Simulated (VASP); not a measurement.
# SrMg2 (P-6m2) in VASP: a series of runs

Runs on SrMg2. Level: PBE. Tasks: single point.

Everything below comes from runs of VASP 6.6.1. Logs are shortened: lines on timing, memory, paths and dates and some standing lists are left out, and cuts for length are marked.

### Step 1. The structure

Symmetry: P-6m2, No. 187, hexagonal system. The conventional cell has a = 4.052 Å, b = 4.052 Å, c = 14.958 Å, α = 90.00°, β = 90.00°, γ = 120.00°. Sr (site symmetry 3m) has 6 Mg at 3.59 to 3.62 Å and 6 Sr at 4.05 Å as nearest neighbours. Mg (site symmetry 3m) is surrounded by 3 Mg at 3.07 Å. Mg (site symmetry -6m2) has 6 Sr at 3.59 Å and 6 Mg at 4.05 Å as nearest neighbours. Mg (site symmetry -6m2) is surrounded by 6 Mg at 3.07 Å.

The cell comes from a database or a generator and needn't be the stable form of this composition.

### Step 2. Single point, PBE

Contents of INCAR:

```
PREC = Accurate
ENCUT = 500
EDIFF = 1E-7
ISMEAR = 0
SIGMA = 0.05
LREAL = False
LASPH = True
NELM = 80
ALGO = Normal
ISIF = 2
LWAVE = False
LCHARG = True
GGA = PE
LELF = True
LVHAR = True
NBANDS = 23
```

Contents of KPOINTS:

```
regular mesh
0
Gamma
  8 8 2
```

Contents of POSCAR:

```
SrMg2
1.0
    4.0521142918      0.0000000000      0.0000000000
   -2.0260571459      3.5092339158      0.0000000000
    0.0000000000      0.0000000000     14.9576510000
Sr Mg
2 4
Cartesian
    2.0260571461      1.1697446385     12.2341469483
    2.0260571461      1.1697446385      2.7235040517
    0.0000000000      0.0000000000      9.4672507510
    0.0000000000      0.0000000000      0.0000000000
    0.0000000000      0.0000000000      5.4904002490
    2.0260571461      1.1697446385      7.4788255000
```

Potentials or basis: VASP PAW PBE potentials, release 64 (Sr_sv, Mg).

The run is started by

```
cat potpaw_PBE.64/Sr_sv/POTCAR potpaw_PBE.64/Mg/POTCAR > POTCAR
mpirun -np 1 vasp_std > vasp.out
```

OUTCAR:

```text
PREC = Accurate
   ENCUT = 500
   EDIFF = 1E-7
   ISMEAR = 0
   LREAL = False
   LASPH = True
   NELM = 80
   ISIF = 2
   GGA = PE

 ion  position               nearest neighbor table
   1  0.667  0.333  0.818-   4 3.59   4 3.59   4 3.59   3 3.62   3 3.62   3 3.62
   2  0.667  0.333  0.182-   4 3.59   4 3.59   4 3.59   5 3.62   5 3.62   5 3.62
   3  0.000  0.000  0.633-   6 3.07   6 3.07   6 3.07   1 3.62   1 3.62   1 3.62
   4  0.000  0.000  0.000-   1 3.59   2 3.59   1 3.59   2 3.59   1 3.59   2 3.59
   5  0.000  0.000  0.367-   6 3.07   6 3.07   6 3.07   2 3.62   2 3.62   2 3.62
   6  0.667  0.333  0.500-   3 3.07   5 3.07   3 3.07   5 3.07   3 3.07   5 3.07

  LATTYP: Found a hexagonal cell.
 ALAT       =     4.0521142918
 C/A-ratio  =     3.6913201166

  Lattice vectors:

 A1 = (   4.0521142918,   0.0000000000,   0.0000000000)
 A2 = (  -2.0260571459,   3.5092339158,   0.0000000000)
 A3 = (   0.0000000000,   0.0000000000,  14.9576510000)

Analysis of symmetry for initial positions (statically):
=====================================================================
 Subroutine PRICEL returns:
 Original cell was already a primitive cell.

 Routine SETGRP: Setting up the symmetry group for a
 hexagonal supercell.

 Subroutine GETGRP returns: Found 12 space group operations
 (whereof 12 operations were pure point group operations)
 out of a pool of 24 trial point group operations.

The static configuration has the point symmetry D_3h.

Analysis of symmetry for dynamics (positions and initial velocities):
=====================================================================
 Subroutine PRICEL returns:
 Original cell was already a primitive cell.

 Routine SETGRP: Setting up the symmetry group for a
 hexagonal supercell.

 Subroutine GETGRP returns: Found 12 space group operations
 (whereof 12 operations were pure point group operations)
 out of a pool of 24 trial point group operations.

The dynamic configuration has the point symmetry D_3h.

 Subroutine INISYM returns: Found 12 space group operations
 (whereof 12 operations are pure point group operations),
 and found     1 'primitive' translations

----------------------------------------------------------------------------------------

                                     Primitive cell

  volume of cell :     212.6951

  direct lattice vectors                    reciprocal lattice vectors
     4.052114292  0.000000000  0.000000000     0.246784747  0.142481240  0.000000000
    -2.026057146  3.509233916  0.000000000     0.000000000  0.284962480  0.000000000
     0.000000000  0.000000000 14.957651000     0.000000000  0.000000000  0.066855417

  length of vectors
     4.052114292  4.052114292 14.957651000     0.284962480  0.284962480  0.066855417

  position of ions in fractional coordinates (direct lattice)
     0.666666667  0.333333333  0.817919000
     0.666666667  0.333333333  0.182081000
     0.000000000  0.000000000  0.632937000
     0.000000000  0.000000000  0.000000000
     0.000000000  0.000000000  0.367063000
     0.666666667  0.333333333  0.500000000

  ion indices of the primitive-cell ions
   primitive index   ion index
                 1           1
                 2           2
                 3           3
                 4           4
                 5           5
                 6           6

----------------------------------------------------------------------------------------

 KPOINTS: regular mesh

Automatic generation of k-mesh.
 Grid dimensions read from file:
 generate k-points for:    8    8    2

 Generating k-lattice:

  Cartesian coordinates                     Fractional coordinates (reciprocal lattice)
     0.030848093  0.017810155  0.000000000     0.125000000  0.000000000  0.000000000
     0.000000000  0.035620310  0.000000000     0.000000000  0.125000000  0.000000000
     0.000000000  0.000000000  0.033427709     0.000000000  0.000000000  0.500000000

  Length of vectors
     0.035620310  0.035620310  0.033427709

  Shift w.r.t. Gamma in fractional coordinates (k-lattice)
     0.000000000  0.000000000  0.000000000

 Subroutine IBZKPT returns following result:
 ===========================================

 Found     20 irreducible k-points:

 Following reciprocal coordinates:
            Coordinates               Weight
  0.000000  0.000000  0.000000      1.000000
  0.125000  0.000000  0.000000      6.000000
  0.250000  0.000000  0.000000      6.000000
  0.375000  0.000000  0.000000      6.000000
  0.500000  0.000000  0.000000      3.000000
  0.125000  0.125000  0.000000      6.000000
[... 12 lines left out ...]
  0.250000  0.250000  0.500000      6.000000
  0.375000  0.250000  0.500000      6.000000
   k-points           NKPTS =     20   k-points in BZ     NKDIM =     20   number of bands    NBANDS=     23
   number of dos      NEDOS =    301   number of ions     NIONS =      6
   total plane-waves  NPLWV = 100800
   dimension x,y,z NGX =    30 NGY =   30 NGZ =  112
   dimension x,y,z NGXF=    60 NGYF=   60 NGZF=  224
   ions per type =               2   4
   NGX,Y,Z   is equivalent  to a cutoff of  12.31, 12.31, 12.45 a.u.
   NGXF,Y,Z  is equivalent  to a cutoff of  24.62, 24.62, 24.90 a.u.
 SYSTEM =  unknown system
   PREC   = accura    normal or accurate (medium, high low for compatibility)
   ISTART =      0    job   : 0-new  1-cont  2-samecut
   ICHARG =      2    charge: 1-file 2-atom 10-const
   ISPIN  =      1    spin polarized calculation?
   LNONCOLLINEAR =      F non collinear calculations
   LSORBIT =      F    spin-orbit coupling
   LASPH  =      T    aspherical Exc in radial PAW
   ENCUT  =  500.0 eV  36.75 Ry    6.06 a.u.   7.39  7.39 27.27*2*pi/ulx,y,z
   NELM   =     80;   NELMIN=  2; NELMDL= -5     # of ELM steps
   EDIFF  = 0.1E-06   stopping-criterion for ELM
   LREAL  =      F    real-space projection
   EDIFFG = 0.1E-05   stopping-criterion for IOM
   NSW    =      0    number of steps for IOM
   IBRION =     -1    ionic relax: 0-MD 1-quasi-New 2-CG
   NFREE  =      0    steps in history (QN), initial steepest desc. (CG)
   ISIF   =      2    stress and relaxation
   ISYM   =      2    0-nonsym 1-usesym 2-fastsym
   POTIM  = 0.5000    time-step for ionic-motion
   TEBEG  =    0.0;   TEEND  =   0.0 temperature during run
   PSTRESS=    0.0 pullay stress
   NELECT =      28.0000    total number of electrons
   NUPDOWN=      -1.0000    fix difference up-down
   EMIN   =  10.00;   EMAX   =-10.00  energy-range for DOS
   EFERMI =   0.00;   METHOD = LEGACY
   ISMEAR =     0;   SIGMA  =   0.05  broadening in eV -4-tet -1-fermi 0-gaus
   EFERMI_NEDOS =   21; number of points for ismear=-14 and -15
   IALGO  =     38    algorithm
   IMIX   =      4    mixing-type and parameters
     AMIX     =   0.40;   BMIX     =  1.00
     AMIX_MAG =   1.60;   BMIX_MAG =  1.00
  volume/ion in A,a.u.               =      35.45       239.22
  Fermi-wavevector in a.u.,A,eV,Ry     =   0.832802  1.573767  9.436443  0.693559
  Thomas-Fermi vector in A             =   1.945919
   LORBIT       =      0    0 simple, 1 ext, 2 COOP (PROOUT), +10 PAW based schemes
   GGA     = PE    functional components
   LHFCALC =     F    Hartree Fock is set to
   AEXX    =    0.0000 exact exchange contribution
   IVDW    =     0    specifies the selected vdW correction
   LEPSILON=     F    determine dielectric tensor
   LRPA    =     F    only Hartree local field effects (RPA)
 non-spin polarized calculation
 Gauss-broadening in eV      SIGMA  =   0.05
  energy-cutoff  :      500.00
  volume of cell :      212.70
 maximum number of plane-waves:      5426
 NGX is ok and might be reduce to    30
   NGX = 15   NGY = 15   NGZ = 55

 number of electron      28.0000000 magnetization

 Free energy of the ion-electron system (eV)
  ---------------------------------------------------
  ext. energy  EPLUGINS =         0.00000000
  ---------------------------------------------------
  free energy    TOTEN  =        -8.20540068 eV

  energy without entropy =       -8.19586772  energy(sigma->0) =       -8.20063420

 E-fermi :   1.6252     XC(G=0):  -7.7474

 val. band max:        1.6202946272   @ k =   0.3750   0.2500   0.5000
 cond. band min:       1.6296369023   @ k =   0.2500   0.2500   0.0000
 fundamental gap:      0.0093422751
 Fermi energy:         1.6252194817

 k-point     1 :       0.0000    0.0000    0.0000
  band No.  band energies     occupation
      1     -34.5053      2.00000
      2     -34.5052      2.00000
      3     -16.5289      2.00000
      4     -16.5228      2.00000
      5     -16.3997      2.00000
      6     -16.3997      2.00000
[... 15 lines left out ...]
     22       5.5675      0.00000
     23       5.8825      0.00000

 k-point     2 :       0.1250    0.0000    0.0000
  band No.  band energies     occupation
      1     -34.5025      2.00000
      2     -34.5024      2.00000
      3     -16.5226      2.00000
      4     -16.5168      2.00000
      5     -16.4389      2.00000
      6     -16.4386      2.00000
[... 15 lines left out ...]
     22       5.2622      0.00000
     23       5.5260      0.00000

 k-point     3 :       0.2500    0.0000    0.0000
  band No.  band energies     occupation
      1     -34.4956      2.00000
      2     -34.4955      2.00000
      3     -16.5319      2.00000
      4     -16.5314      2.00000
      5     -16.5074      2.00000
      6     -16.5022      2.00000
[... 15 lines left out ...]
     22       4.9509      0.00000
     23       4.9958      0.00000
[... 391 lines left out ...]
 k-point    19 :       0.2500    0.2500    0.5000
  band No.  band energies     occupation
      1     -34.4859      2.00000
      2     -34.4859      2.00000
      3     -16.6108      2.00000
      4     -16.6101      2.00000
      5     -16.5113      2.00000
      6     -16.5109      2.00000
[... 15 lines left out ...]
     22       3.8450      0.00000
     23       4.1127      0.00000

 k-point    20 :       0.3750    0.2500    0.5000
  band No.  band energies     occupation
      1     -34.4839      2.00000
      2     -34.4838      2.00000
      3     -16.6126      2.00000
      4     -16.6120      2.00000
      5     -16.5425      2.00000
      6     -16.5421      2.00000
[... 15 lines left out ...]
     22       3.8244      0.00000
     23       3.8245      0.00000

------------------------ aborting loop because EDIFF is reached ----------------------------------------

  FORCE on cell =-STRESS in cart. coord.  units (eV):
  Direction    XX          YY          ZZ          XY          YZ          ZX
  --------------------------------------------------------------------------------------
  -------------------------------------------------------------------------------------
  Total       -0.6728709     -0.6728709      1.2118578      0.0000000      0.0000000     -0.0000000
  in kB       -5.0685637     -5.0685637      9.1286140      0.0000000      0.0000000     -0.0000000
  external PRESSURE =      -0.3361712 kB  Pullay stress =       0.0000000 kB

 VOLUME and BASIS-vectors are now :
 -----------------------------------------------------------------------------
  energy-cutoff  :      500.00
  volume of cell :      212.70
      direct lattice vectors                 reciprocal lattice vectors
     4.052114292  0.000000000  0.000000000     0.246784747  0.142481240  0.000000000
    -2.026057146  3.509233916  0.000000000     0.000000000  0.284962480  0.000000000
     0.000000000  0.000000000 14.957651000     0.000000000  0.000000000  0.066855417

 POSITION                                       TOTAL-FORCE (eV/Angst)
 -----------------------------------------------------------------------------------
      2.02606      1.16974     12.23415         0.000000     -0.000000     -0.133416
      2.02606      1.16974      2.72350         0.000000     -0.000000      0.133416
      0.00000      0.00000      9.46725        -0.000000      0.000000      0.124704
      0.00000      0.00000      0.00000        -0.000000      0.000000      0.000000
      0.00000      0.00000      5.49040        -0.000000      0.000000     -0.124704
      2.02606      1.16974      7.47883        -0.000000      0.000000      0.000000
 -----------------------------------------------------------------------------------
    total drift:                               -0.000000      0.000000      0.000000

  FREE ENERGIE OF THE ION-ELECTRON SYSTEM (eV)
  ---------------------------------------------------
  free  energy   TOTEN  =        -8.2054006753 eV

  energy  without entropy=       -8.1958677236  energy(sigma->0) =       -8.20063420
```

Wall time 81 s (1 thread of Intel Xeon 6975P-C (Granite Rapids), shared host); peak memory 0.35 GiB.

Results:

* Free energy: -8.2054 eV
* Pressure: 0.0 GPa
* Largest force: 0.133 eV/Å
* Band gap on the k mesh: none (metal or under the smearing width)

Forces on the atoms (eV/Å):
```
Sr   0.000  0.000 -0.133
Sr   0.000  0.000  0.133
Mg   0.000  0.000  0.125
Mg   0.000  0.000  0.000
Mg   0.000  0.000 -0.125
Mg   0.000  0.000  0.000
```

Stress tensor (GPa, compression positive):
```
-0.51  0.00  0.00
 0.00 -0.51  0.00
 0.00  0.00  0.91
```

### Step 3. Single point, PBE

Contents of run.py:

```python
from ase.calculators.vasp import Vasp
from ase.dft.bandgap import bandgap
from ase.io import read

atoms = read('SrMg2.xyz')
calc = Vasp(
    directory='calc',
    xc='pbe',
    pp='PBE',
    setups='minimal',
    prec='Accurate',
    encut=500,
    ediff=1e-06,
    ismear=0,
    sigma=0.05,
    lreal=False,
    lasph=True,
    nelm=80,
    algo='Normal',
    isif=2,
    lwave=False,
    lcharg=False,
    kpts=[8, 8, 2],
    gamma=True,
    nbands=23,
)
atoms.calc = calc

print('energy (eV):', atoms.get_potential_energy())
print('free energy (eV):', atoms.get_potential_energy(force_consistent=True))
print('forces (eV/A):')
print(atoms.get_forces())
print('stress (eV/A^3, Voigt):', atoms.get_stress())
print('Fermi level (eV):', calc.get_fermi_level())
gap, top, bottom = bandgap(calc)
print('band gap (eV):', gap, 'from (spin, k, band)', top, 'to', bottom)
```

Contents of SrMg2.xyz:

```xyz
6
Lattice="4.0521142918 0.0000000000 0.0000000000 -2.0260571459 3.5092339158 0.0000000000 0.0000000000 0.0000000000 14.9576510000" Properties=species:S:1:pos:R:3 pbc="T T T"
Sr     2.0260571461      1.1697446385     12.2341469483
Sr     2.0260571461      1.1697446385      2.7235040517
Mg     0.0000000000      0.0000000000      9.4672507510
Mg     0.0000000000      0.0000000000      0.0000000000
Mg     0.0000000000      0.0000000000      5.4904002490
Mg     2.0260571461      1.1697446385      7.4788255000
```

Potentials or basis: VASP PAW PBE potentials, release 64 (Sr_sv, Mg).

The run is started by

```
python run.py
```

Wall time 71 s (1 thread of Intel Xeon 6975P-C (Granite Rapids), shared host); peak memory 0.34 GiB.

Results (log left out):

```yaml
Free_energy: -8.2054 eV
Pressure: 0.0 GPa
Largest_force: 0.134 eV/Å
Band_gap_on_the_k_mesh: none (metal or under the smearing width)
```

Forces on the atoms (eV/Å):
```
Sr   0.000  0.000 -0.134
Sr   0.000  0.000  0.134
Mg   0.000  0.000  0.124
Mg   0.000  0.000  0.000
Mg   0.000  0.000 -0.124
Mg   0.000  0.000  0.000
```

Stress tensor (GPa, compression positive):
```
-0.51  0.00  0.00
 0.00 -0.51  0.00
 0.00  0.00  0.91
```

Levels at points of the mesh, in eV from the Fermi level:
| k point | band 12 | band 13 | band 14 | band 15 | band 16 | band 17 |
| --- | --- | --- | --- | --- | --- | --- |
| (0.00, 0.00, 0.00) | -2.10 | -2.05 | 0.26 | 1.03 | 2.34 | 2.68 |
| (0.50, 0.00, 0.00) | -1.46 | -1.20 | -0.92 | 0.02 | 0.05 | 0.67 |
| (0.00, 0.00, 0.50) | -2.96 | -0.95 | -0.60 | 1.78 | 1.89 | 2.68 |
| (0.50, 0.00, 0.50) | -1.56 | -1.02 | -0.57 | -0.53 | 0.15 | 0.66 |

### Step 4. The reference run

An earlier run on the cell as given: functional PBE; potentials or basis VASP PAW PBE potentials, release 64 (Sr_sv, Mg); cutoff 520 eV; k mesh 8 × 8 × 2; occupations fermi-dirac, width 0.05 eV; no spin polarisation.

* Pressure: 0.0 GPa
* Largest force: 0.127 eV/Å
* Band gap on the k mesh: none (metal or under the smearing width)
